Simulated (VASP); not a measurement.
# CsLi2Br3 (Immm) in VASP: notebook, part 2 of 2

VASP 6.6.1. Earlier steps stand in the parts before.

## (3) Single point, HSE06

POSCAR

```
CsLi2Br3
1.0
   -2.3354078304      2.8259266677      6.6358930973
    2.3354078304     -2.8259266677      6.6358930973
    2.3354078304      2.8259266677     -6.6358930973
Cs Li Br
1 2 3
Direct
    0.0000000000      0.5000000000      0.5000000000
    0.3084003404      0.8084003404      0.5000000000
    0.6915996596      0.1915996596      0.5000000000
    0.7792410987      0.7792410987      0.0000000000
    0.2207589013      0.2207589013      0.0000000000
    0.5000000000      0.0000000000      0.5000000000
```

INCAR.step1

```
SYSTEM = CsLi2Br3
PREC = Accurate
ENCUT = 520
EDIFF = 1E-5
ISMEAR = 0
SIGMA = 0.05
LREAL = .FALSE.
LASPH = .TRUE.
NELM = 80
ALGO = Normal
ISIF = 2
LWAVE = .TRUE.
LCHARG = .FALSE.
GGA = PE
NBANDS = 27
KPAR = 4
```

INCAR.step2

```
SYSTEM = CsLi2Br3
PREC = Accurate
ENCUT = 520
EDIFF = 1E-6
ISMEAR = 0
SIGMA = 0.05
LREAL = .FALSE.
LASPH = .TRUE.
NELM = 80
ALGO = Normal
ISIF = 2
LWAVE = .FALSE.
LCHARG = .FALSE.
GGA = PE
LHFCALC = .TRUE.
HFSCREEN = 0.2079
PRECFOCK = Fast
ISTART = 1
NBANDS = 27
KPAR = 4
```

KPOINTS

```
regular mesh
0
G
  4 4 4
  0 0 0
```

Potentials or basis: VASP PAW PBE potentials, release 64 (Cs_sv, Li_sv, Br).

On the command line:

```
$ cat potpaw_PBE.64/Cs_sv/POTCAR potpaw_PBE.64/Li_sv/POTCAR potpaw_PBE.64/Br/POTCAR > POTCAR
$ cp INCAR.step1 INCAR
$ mpirun -np 4 vasp_std > vasp.out
$ cp INCAR.step2 INCAR
$ mpirun -np 4 vasp_std > vasp.out
```

OUTCAR:

```text
SYSTEM = CsLi2Br3
   PREC = Accurate
   ENCUT = 520
   EDIFF = 1E-6
   ISMEAR = 0
   LREAL = .FALSE.
   LASPH = .TRUE.
   NELM = 80
   ISIF = 2
   GGA = PE
   LHFCALC = .TRUE.
   HFSCREEN = 0.2079
   PRECFOCK = Fast
   ISTART = 1

 ion  position               nearest neighbor table
   1  0.000  0.500  0.500-
   2  0.308  0.808  0.500-   6 2.54   5 2.61   5 2.61
   3  0.692  0.192  0.500-   6 2.54   4 2.61   4 2.61
   4  0.779  0.779  0.000-   3 2.61   3 2.61
   5  0.221  0.221  0.000-   2 2.61   2 2.61
   6  0.500  0.000  0.500-   2 2.54   3 2.54

  LATTYP: Found a body centered orthorhombic cell.
 ALAT       =     4.6708156608
 B/A-ratio  =     1.2100356224
 C/A-ratio  =     2.8414279557

  Lattice vectors:

 A1 = (  -2.3354078304,   2.8259266677,   6.6358930973)
 A2 = (   2.3354078304,  -2.8259266677,   6.6358930973)
 A3 = (   2.3354078304,   2.8259266677,  -6.6358930973)

Analysis of symmetry for initial positions (statically):
=====================================================================
 Subroutine PRICEL returns:
 Original cell was already a primitive cell.

 Routine SETGRP: Setting up the symmetry group for a
 body centered orthorhombic supercell.

 Subroutine GETGRP returns: Found  8 space group operations
 (whereof  8 operations were pure point group operations)
 out of a pool of  8 trial point group operations.

The static configuration has the point symmetry D_2h.

Analysis of symmetry for dynamics (positions and initial velocities):
=====================================================================
 Subroutine PRICEL returns:
 Original cell was already a primitive cell.

 Routine SETGRP: Setting up the symmetry group for a
 body centered orthorhombic supercell.

 Subroutine GETGRP returns: Found  8 space group operations
 (whereof  8 operations were pure point group operations)
 out of a pool of  8 trial point group operations.

The dynamic configuration has the point symmetry D_2h.

 Subroutine INISYM returns: Found  8 space group operations
 (whereof  8 operations are pure point group operations),
 and found     1 'primitive' translations

----------------------------------------------------------------------------------------

                                     Primitive cell

  volume of cell :     175.1794

  direct lattice vectors                    reciprocal lattice vectors
    -2.335407830  2.825926668  6.635893097     0.000000000  0.176933112  0.075347808
     2.335407830 -2.825926668  6.635893097     0.214095368  0.000000000  0.075347808
     2.335407830  2.825926668 -6.635893097     0.214095368  0.176933112  0.000000000

  length of vectors
     7.581231329  7.581231329  7.581231329     0.192308654  0.226967220  0.277744762

  position of ions in fractional coordinates (direct lattice)
     0.000000000  0.500000000  0.500000000
     0.308400340  0.808400340  0.500000000
     0.691599660  0.191599660  0.500000000
     0.779241099  0.779241099  0.000000000
     0.220758901  0.220758901  0.000000000
     0.500000000  0.000000000  0.500000000

  ion indices of the primitive-cell ions
   primitive index   ion index
[... 52 lines left out ...]
  0.500000  0.500000  0.500000      1.000000
   k-points           NKPTS =     18   k-points in BZ     NKDIM =     64   number of bands    NBANDS=     27
   number of dos      NEDOS =    301   number of ions     NIONS =      6
   total plane-waves  NPLWV = 175616
   dimension x,y,z NGX =    56 NGY =   56 NGZ =   56
   dimension x,y,z NGXF=   112 NGYF=  112 NGZF=  112
   ions per type =               1   2   3
   NGX,Y,Z   is equivalent  to a cutoff of  12.28, 12.28, 12.28 a.u.
   NGXF,Y,Z  is equivalent  to a cutoff of  24.56, 24.56, 24.56 a.u.
 SYSTEM =  CsLi2Br3
   PREC   = accura    normal or accurate (medium, high low for compatibility)
   ISTART =      1    job   : 0-new  1-cont  2-samecut
   ICHARG =      0    charge: 1-file 2-atom 10-const
   ISPIN  =      1    spin polarized calculation?
   LNONCOLLINEAR =      F non collinear calculations
   LSORBIT =      F    spin-orbit coupling
   LASPH  =      T    aspherical Exc in radial PAW
   ENCUT  =  520.0 eV  38.22 Ry    6.18 a.u.  14.10 14.10 14.10*2*pi/ulx,y,z
   NELM   =     80;   NELMIN=  2; NELMDL=  0     # of ELM steps
   EDIFF  = 0.1E-05   stopping-criterion for ELM
   LREAL  =      F    real-space projection
   EDIFFG = 0.1E-04   stopping-criterion for IOM
   NSW    =      0    number of steps for IOM
   IBRION =     -1    ionic relax: 0-MD 1-quasi-New 2-CG
   NFREE  =      0    steps in history (QN), initial steepest desc. (CG)
   ISIF   =      2    stress and relaxation
   ISYM   =      3    0-nonsym 1-usesym 2-fastsym
   POTIM  = 0.5000    time-step for ionic-motion
   TEBEG  =    0.0;   TEEND  =   0.0 temperature during run
   PSTRESS=    0.0 pullay stress
   NELECT =      36.0000    total number of electrons
   NUPDOWN=      -1.0000    fix difference up-down
   EMIN   =  10.00;   EMAX   =-10.00  energy-range for DOS
   EFERMI =   0.00;   METHOD = LEGACY
   ISMEAR =     0;   SIGMA  =   0.05  broadening in eV -4-tet -1-fermi 0-gaus
   EFERMI_NEDOS =   21; number of points for ismear=-14 and -15
   IALGO  =     38    algorithm
   IMIX   =      1    mixing-type and parameters
     AMIX     =   0.40;   BMIX     =  1.00
     AMIX_MAG =   1.60;   BMIX_MAG =  1.00
  volume/ion in A,a.u.               =      29.20       197.03
  Fermi-wavevector in a.u.,A,eV,Ry     =   0.966084  1.825633 12.698553  0.933317
  Thomas-Fermi vector in A             =   2.095855
   LORBIT       =      0    0 simple, 1 ext, 2 COOP (PROOUT), +10 PAW based schemes
   GGA     = PE    functional components
   LHFCALC =     T    Hartree Fock is set to
   PRECFOCK=fast      Normal, Fast or Accurate (Low or Medium for compatibility)
   ENCUT4O =  -1.0   cutoff for four orbital integrals eV
   NKREDX  =     1    reduce k-point grid by
   NKREDY  =     1    reduce k-point grid by
   NKREDZ  =     1    reduce k-point grid by
   AEXX    =    0.2500 exact exchange contribution
   HFSCREEN=    0.2079 screening length (either q_TF or 0.3 A-1)
   HFSCREENC=   0.2079 screening length for correlation (either q_TF or 0.3 A-1)
   ENCUTFOCK=  -1.0 apply spherical cutoff to Coloumb kernel
   IVDW    =     0    specifies the selected vdW correction
   LEPSILON=     F    determine dielectric tensor
   LRPA    =     F    only Hartree local field effects (RPA)
 non-spin polarized calculation
 Gauss-broadening in eV      SIGMA  =   0.05
  energy-cutoff  :      520.00
  volume of cell :      175.18
 maximum number of plane-waves:      4739
  NGX = 32; NGY = 32; NGZ = 32

 number of electron      35.9999995 magnetization

 Free energy of the ion-electron system (eV)
  ---------------------------------------------------
  ext. energy  EPLUGINS =         0.00000000
  ---------------------------------------------------
  free energy    TOTEN  =       -22.30081977 eV

  energy without entropy =      -22.30081977  energy(sigma->0) =      -22.30081977

 E-fermi :  -0.8410     XC(G=0):  -6.5760

 val. band max:       -1.1198211015   @ k =   0.0000   0.0000   0.0000
 cond. band min:       4.3824503098   @ k =   0.0000   0.0000   0.0000
 fundamental gap:      5.5022714113
 Fermi energy:        -0.8409870079

 k-point     1 :       0.0000    0.0000    0.0000
  band No.  band energies     occupation
      1     -48.4826      2.00000
      2     -48.4819      2.00000
      3     -22.1707      2.00000
      4     -15.4535      2.00000
      5     -14.9985      2.00000
      6     -14.9083      2.00000
[... 529 lines left out ...]
     26       8.1572      0.00000
     27       8.9796      0.00000

------------------------ aborting loop because EDIFF is reached ----------------------------------------

  FORCE on cell =-STRESS in cart. coord.  units (eV):
  Direction    XX          YY          ZZ          XY          YZ          ZX
  --------------------------------------------------------------------------------------
  -------------------------------------------------------------------------------------
  Total        0.0947315      0.1183366      0.2338883      0.0000000      0.0000000      0.0000000
  in kB        0.8664070      1.0822980      2.1391244      0.0000000      0.0000000      0.0000000
  external PRESSURE =       1.3626098 kB  Pullay stress =       0.0000000 kB

 VOLUME and BASIS-vectors are now :
 -----------------------------------------------------------------------------
  energy-cutoff  :      520.00
  volume of cell :      175.18
      direct lattice vectors                 reciprocal lattice vectors
    -2.335407830  2.825926668  6.635893097     0.000000000  0.176933112  0.075347808
     2.335407830 -2.825926668  6.635893097     0.214095368  0.000000000  0.075347808
     2.335407830  2.825926668 -6.635893097     0.214095368  0.176933112  0.000000000

 POSITION                                       TOTAL-FORCE (eV/Angst)
 -----------------------------------------------------------------------------------
      2.33541      0.00000      0.00000        -0.000000     -0.000000     -0.000000
      2.33541      0.00000      4.09302        -0.000000     -0.000000      0.000622
      0.00000      2.82593      2.54287        -0.000000     -0.000000     -0.000622
      0.00000      0.00000     10.34192        -0.000000      0.000000     -0.013394
      0.00000      0.00000      2.92986         0.000000     -0.000000      0.013394
      0.00000      2.82593      0.00000        -0.000000     -0.000000     -0.000000
 -----------------------------------------------------------------------------------
    total drift:                               -0.000000      0.000007      0.000026

  FREE ENERGIE OF THE ION-ELECTRON SYSTEM (eV)
  ---------------------------------------------------
  free  energy   TOTEN  =       -22.3008197692 eV

  energy  without entropy=      -22.3008197692  energy(sigma->0) =      -22.30081977
```

Run time: 17 min. Hardware: 4 MPI ranks of Intel Xeon 6975P-C (Granite Rapids), shared host; peak memory 0.62 GiB.

Results:

```yaml
Free_energy: -22.3008 eV
Largest_force: 0.013 eV/Å
Band_gap_on_the_k_mesh: 5.50 eV
```

Forces on the atoms (eV/Å):
```
Cs   0.000  0.000  0.000
Li   0.000  0.000  0.001
Li   0.000  0.000 -0.001
Br   0.000  0.000 -0.013
Br   0.000  0.000  0.013
Br   0.000  0.000  0.000
```

Levels at points of the mesh, in eV from the valence-band top:
```tsv
k point	band 15	band 16	band 17	band 18	band 19	band 20	band 21	band 22
(0.00, 0.00, 0.00)	-0.74	-0.60	-0.53	0.00	5.50	6.74	7.20	7.37
(0.50, 0.00, 0.00)	-1.00	-0.81	-0.78	-0.51	6.92	7.50	7.59	8.04
(0.00, 0.50, 0.00)	-1.35	-0.99	-0.86	-0.67	7.85	7.98	8.12	8.39
(0.50, 0.50, 0.00)	-0.87	-0.46	-0.27	-0.12	6.34	7.20	8.03	8.31
(0.50, 0.50, 0.50)	-0.69	-0.68	-0.60	-0.23	6.11	6.76	7.04	7.05
```

Caveat: the cutoff is under 1.25 times the usual one of these potentials, so pressure, stress and relaxed cells hold a basis-set (Pulay) error; the PAW data sets were made with another functional, which shifts forces and pressure a little; spin-orbit coupling is left out, which moves the levels of the heavy elements.
